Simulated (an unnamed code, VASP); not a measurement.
# ZnF2 in two plane-wave programs, part 2 of 2

Aim: how closely do two programs agree when they are given the same cell, functional and k mesh? The cell is taken from a series of runs on this material, whose earlier steps may have relaxed, scaled, displaced or heated it; both programs get it as it stands.

VASP 6.6.1 and the unnamed code.

So far: The starting structure; VASP: relaxation of cell and atoms, PBEsol with D3(BJ).

**3. The unnamed code: relaxation of cell and atoms, PBEsol with D3(BJ)**

Level of this step: the unnamed code beside VASP: Kohn-Sham DFT, plane waves, PBEsol with D3(BJ) (unnamed code).

The unnamed code runs on its default PAW (the set named soft_2) files.

The same cell, functional, mesh and smearing now go to the unnamed code, which takes its cutoff from its data sets.

File input.yaml:

```yaml
crystal:
  lattice:
    - [4.7048, 0.0, 0.0]
    - [0.0, 4.7048, 0.0]
    - [0.0, 0.0, 3.1338]
  atoms:
    - { symbol: Zn, position: [0.0, 0.0, 0.0] }
    - { symbol: Zn, position: [0.5, 0.5, 0.5] }
    - { symbol: F, position: [0.3024, 0.3024, 0.0] }
    - { symbol: F, position: [0.1976, 0.8024, 0.5] }
    - { symbol: F, position: [0.6976, 0.6976, 0.0] }
    - { symbol: F, position: [0.8024, 0.1976, 0.5] }
kpoints:
  mp_grid: { grid: [4, 4, 6] }
hamiltonian:
  xc: pbesol
  dispersion: d3bj
scf:
  occupations: { method: gaussian, width: 0.02 }
output:
  forces: true
  stress: true
  eigenvalues: true
relax:
  adjacent_minimum: "off"
  f_tol: 0.005
  max_steps: 60
  cell: { stress_tol: 0.03 }
```

Launch:

```bash
$ dft run input.yaml --threads 8 --pin off --max-ram 16384MiB --backend cpu --events-out ev --progress --plain --runs-dir out
```

Numbers of over 12 decimals in the logs are rounded to 6 here.

What it wrote:

```text
Engine: dft, aarch64-unknown-linux-gnu
Pseudopotentials: kind: paw
Pseudopotential: Zn, paw, valence charge 12, recommended cutoff 420 eV (normal), Zn.paw
Pseudopotential: F, paw, valence charge 7, recommended cutoff 420 eV (normal), F.paw
Functional definition: PBEsol
  exchange = pbesol_x
  correlation = pbesol_c
Crystal: 6 atoms, lattice volume = 69.367 Å³
Basis set: ecut = 420 eV, 1379 PW (Γ), exchange–correlation on 64×64×48 points (8 copies of the dense FFT grid, shifted against one another)
Bands: 32, of which v1, the nominal top of the filled ones, is band 26 counted from 1 (25 counted from 0)
Symmetry: 16 space group operations
Space group: P42/mnm (ITA 136), of the structure as read, at distance tolerance 4.1e-5 Å
k-points: 24 of 96
Non-local potential: Zn, projectors of the file, l = 0: 2, l = 1: 2, l = 2: 3, l = 3: 1
Non-local potential: F, projectors of the file, l = 0: 2, l = 1: 2, l = 2: 1
PAW form: soft (Blöchl's): semilocal exchange-correlation on the pseudo side does not see the compensation charge
PAW frozen core: Zn, regenerated for the run's functional, and the local potential with it (the file was generated under x = pbe(κ = 0.804, μ = 0.219515), c = pbe(β = 0.066725))
PAW frozen core: F, regenerated for the run's functional, and the local potential with it (the file was generated under x = pbe(κ = 0.804, μ = 0.219515), c = pbe(β = 0.066725))
PAW one-centre angular grid: Zn, 590 points (default); XC on 64 Gauss nodes
PAW one-centre angular grid: F, 110 points (default); XC on 64 Gauss nodes
Initial density: superposition of atomic densities (neutral atoms: chi_scale 0, normalization atom), corrected by the library's trained network
Initial wavefunctions: pseudopotential atomic-orbital guess
Functional: x = pbesol(κ = 0.804, μ = 0.123457), c = pbesol(β = 0.046)
SCF iter   1: F=—  HF=-9766.837776 eV  |F-HF|=—  |Δ(HF+E_count)|=         —  Δρ=1.63e-2  dr2=1.11e-1  ethr=1.77e-3  ⟨swp⟩=6.4  Hψ=3348  notcnv=0
preconditioner: auto → Resta (q_TF=auto, 2.600 Å⁻¹)  ε∞=5.0  [insulator: Δε(μ)=3.302 eV  Ē_g=15.991 eV  σ=0.020 eV  W_gap=1.00  n_scr=18 (ndim 8)  ℏωp=32.2 eV  f_vac=0.119  D(μ)=0.00/eV (n_scr^D=0)  ε∞_Penn≈5.0]
SCF iter   2: F=—  HF=-9766.803984 eV  |F-HF|=—  |Δ(HF+E_count)|=   3.38e-2  Δρ=2.14e-3  dr2=1.24e-3  ethr=2.14e-4  ⟨swp⟩=2.2  Hψ=1594  notcnv=0  defer=45
SCF iter   3: F=—  HF=-9766.804134 eV  |F-HF|=—  |Δ(HF+E_count)|=   1.50e-4  Δρ=1.16e-3  dr2=5.09e-4  ethr=2.38e-6  ⟨swp⟩=1.1  Hψ=727  notcnv=0  defer=45
SCF iter   4: F=—  HF=-9766.804216 eV  |F-HF|=—  |Δ(HF+E_count)|=   8.23e-5  Δρ=1.18e-4  dr2=6.34e-6  ethr=9.79e-7  ⟨swp⟩=1.8  Hψ=1070  notcnv=0  defer=45
SCF iter   5: F=—  HF=-9766.804218 eV  |F-HF|=—  |Δ(HF+E_count)|=   1.60e-6  Δρ=6.93e-5  dr2=1.96e-6  ethr=1.22e-8  ⟨swp⟩=2.0  Hψ=1251  notcnv=0  defer=45
SCF iter   6: F=—  HF=-9766.804218 eV  |F-HF|=—  |Δ(HF+E_count)|=   3.74e-7  Δρ=2.04e-5  dr2=1.67e-7  ethr=3.76e-9  ⟨swp⟩=2.0  Hψ=1251  notcnv=0  defer=45
SCF iter   7: F=-9766.804218 eV  HF=-9766.804218 eV  |F-HF|=1.35e-8  |Δ(HF+E_count)|=   6.74e-8  Δρ=6.43e-6  dr2=2.09e-8  ethr=1.92e-10  ⟨swp⟩=7.9  Hψ=3164  notcnv=0
SCF 1 converged in 7 iterations: F = -9766.804218 eV  dr2 = 2.09e-8
  greatest PAW one-centre occupation: 0.995 electrons in one spin orbital (limit 2), on the Zn atom at site 0 (counted from 0), in its partial waves of l = 2
relax step   1: F+E_penalty+E_count = -9766.80421761 eV  Δ(F+E_penalty+E_count) = +0.000e0 eV  max|allowed force component| = 4.950e-2 eV/Å  Δτ_max = 0.0000 Å  P = -1.281 GPa  Ω = 69.367 Å³  (7 SCF iters, dr2 threshold 1.00e-7 eV, accepted)
[...]
relax step   6: F+E_penalty+E_count = -9766.80775993 eV  Δ(F+E_penalty+E_count) = +3.657e-3 eV  max|allowed force component| = 3.402e-4 eV/Å  Δτ_max = 0.0000 Å  P = -0.091 GPa  Ω = 68.737 Å³  stress off target by 1.17e-1 GPa  SCF on the basis re-selected at this cell (its energy is not comparable with the rows above)  (7 SCF iters)
[...]
relax step   7: F+E_penalty+E_count = -9766.80804792 eV  Δ(F+E_penalty+E_count) = -2.880e-4 eV  max|allowed force component| = 4.748e-5 eV/Å  Δτ_max = 0.0002 Å  P = -0.003 GPa  Ω = 68.689 Å³  energy of the carried Pulay correction = +2.723e-4 eV  (4 SCF iters, dr2 threshold 3.44e-8 eV, accepted)
[...]
relax step   8: F+E_penalty+E_count = -9766.80777653 eV  Δ(F+E_penalty+E_count) = +2.714e-4 eV  max|allowed force component| = 7.690e-5 eV/Å  Δτ_max = 0.0000 Å  P = -0.006 GPa  Ω = 68.689 Å³  stress off target by 7.61e-3 GPa  SCF on the basis re-selected at this cell (its energy is not comparable with the rows above)  (6 SCF iters)
basis re-selected at this cell: Δ(F+E_penalty+E_count) = +2.714e-4 eV, ΔP = -0.003 GPa vs the last step (what re-selecting the basis moved, of the pressure what is left beyond the Pulay correction that the steps carried, after the strain that the cell walked since its last selection, with what the two solves' SCF thresholds leave and, on support functions, any second-order correction that the steps lacked; it is no m [...]
SCF converged after 6 iterations
Free energy (F): -9766.807777 eV
Harris-Foulkes:  -9766.807777 eV  (|F-HF|=1.82e-12)
Internal energy: -9766.807777 eV  (E = F + TS)
E sigma→0 (E₀):  -9766.807777 eV
Fermi energy:    5.497448 eV
--- Per-component energies (eV) ---
  E_band       = -103.228198
  E_kinetic    = 1085.760827
  E_local      = -5743.568627  (includes V_loc(G=0)·N_el)
  E_nonlocal   = 1547.745394
  E_hartree    = 2299.517938
  E_xc         = -580.701564
  E_vxc        = -504.347117  (∫ρ·V_xc dr)
  E_paw        = -4375.631718  (= ΣΔE_a)
  E_vpaw       = -1087.861935  (= ΣTr[D̂ρ^β])
  E_aug_tail   = 0.007377  (compensation charges beyond the density's cutoff)
  E_ewald      = -4001.054957
  E_disp       = -0.646928  (pairwise vdW)
  E_core_change = 1.764480  (= ΣΔE_core)
  E_smearing   = -0.000000  (= −TS)
  E_closure    = 0.000000  (closes the sum)
  Σ components = -9766.807777   (vs F -9766.807777, Δ=0.00e0)
--- Forces (eV/Å), atoms counted from 1 ---
  atom   1  Zn     0.00000000     0.00000000     0.00000000
  atom   2  Zn     0.00000000     0.00000000     0.00000000
  atom   3  F     -0.00007690    -0.00007690    -0.00000000
  atom   4  F      0.00007690    -0.00007690    -0.00000000
  atom   5  F      0.00007690     0.00007690     0.00000000
  atom   6  F     -0.00007690     0.00007690     0.00000000
  max |Σ_I F_I| component: 8.67e-19 eV/Å
--- Stress (GPa, compression-positive) ---
       -0.005431      -0.000000      -0.000000
       -0.000000      -0.005431       0.000000
       -0.000000       0.000000      -0.007613
  P = ⅓ Tr σ = -0.0062 GPa (-0.062 kbar)
--- Band table (eV; the first three rows and the last of 24) ---
  k-point 0: bands = [... 22 lower, 2.5743, 3.4290, 3.4290, 3.7679, 7.2269, 13.1527, 13.3058, 13.3058, ... 2 higher]
  k-point 1: bands = [... 22 lower, 2.4459, 3.1118, 3.1118, 3.5503, 8.1557, 13.2868, 14.0467, 14.0467, ... 2 higher]
  k-point 2: bands = [... 22 lower, 2.2680, 2.6990, 2.6990, 2.9850, 10.0845, 13.2088, 15.6654, 15.6654, ... 2 higher]
  k-point 23: bands = [... 22 lower, 2.5156, 2.5156, 2.9492, 2.9492, 11.8770, 11.8770, 15.1548, 15.1548, ... 2 higher]
--- Relaxed structure (6 steps of the walk, 6 accepted, 2 SCFs on fresh bases) ---
  F+E_penalty+E_count = -9766.80777653 eV   max|allowed force component| = 7.690e-5 eV/Å   (the final SCF, on the basis selected at the relaxed cell)
  cell:  # Å, volume = 68.6892 Å³
    - [4.691706, 0, 0]
    - [0, 4.691706, 0]
    - [0, 0, 3.120518]
  atoms:
    - { symbol: Zn, position: [0, 0, 0] }
    - { symbol: Zn, position: [0.500000, 0.500000, 0.5] }
    - { symbol: F, position: [0.303449, 0.303449, 0] }
    - { symbol: F, position: [0.196551, 0.803449, 0.5] }
    - { symbol: F, position: [0.696551, 0.696551, 0] }
    - { symbol: F, position: [0.803449, 0.196551, 0.5] }
```

The job ended after 6.9 s (8 threads of Arm Neoverse N1, shared host; peak memory 0.44 GiB).

The column dr2 measures how far the density is from self-consistency, as an energy; F and HF (Harris–Foulkes) agree once it is small.

**4. Differences**

Known differences besides the potentials themselves: the cutoff is 420 eV in the unnamed code and 600 eV in VASP; the unnamed code makes its cores anew for this functional, VASP keeps those of its PBE data sets; the unnamed code adds a Pulay correction to the stress that steers its cell, VASP none. Total energies have different zeros and are not compared.

The two programs side by side:

| quantity | unnamed code | VASP | difference |
| --- | --- | --- | --- |
| volume (Å³) | 68.69 | 68.96 | -0.40 % |
| edge a after relaxation, in the typed setting (Å) | 4.692 | 4.696 | -0.09 % |
| edge c after relaxation, in the typed setting (Å) | 3.120 | 3.128 | -0.23 % |

**5. Results**

```yaml
difference_in_volume_relaxation_of_cell_and_atoms_pbesol_with_d3_bj: -0.40 %
```

**Reading.** The difference in volume is -0.40 % (relaxation of cell and atoms, PBEsol with D3(BJ)), within the 1.2 % picked in this series as the mark of a large difference, as far as the stopping tolerances let one tell. How closely two codes agree says nothing of how well the functional describes the real material.

[Lines on the potential files, build, host, timing and source positions are cut from VASP's logs without a mark.]

[Logs are printed without paths, hosts, clocks, repeated set-up lines and the standing remarks that a program may print on its own settings, such as how far it seeks lower states.]

[Hosts, paths, dates, database ids (printed as entryN), source tags and the programs' standing remarks are cut or masked in the printed files.]

[VASP runs that did not converge can be left out without a line of their own.]
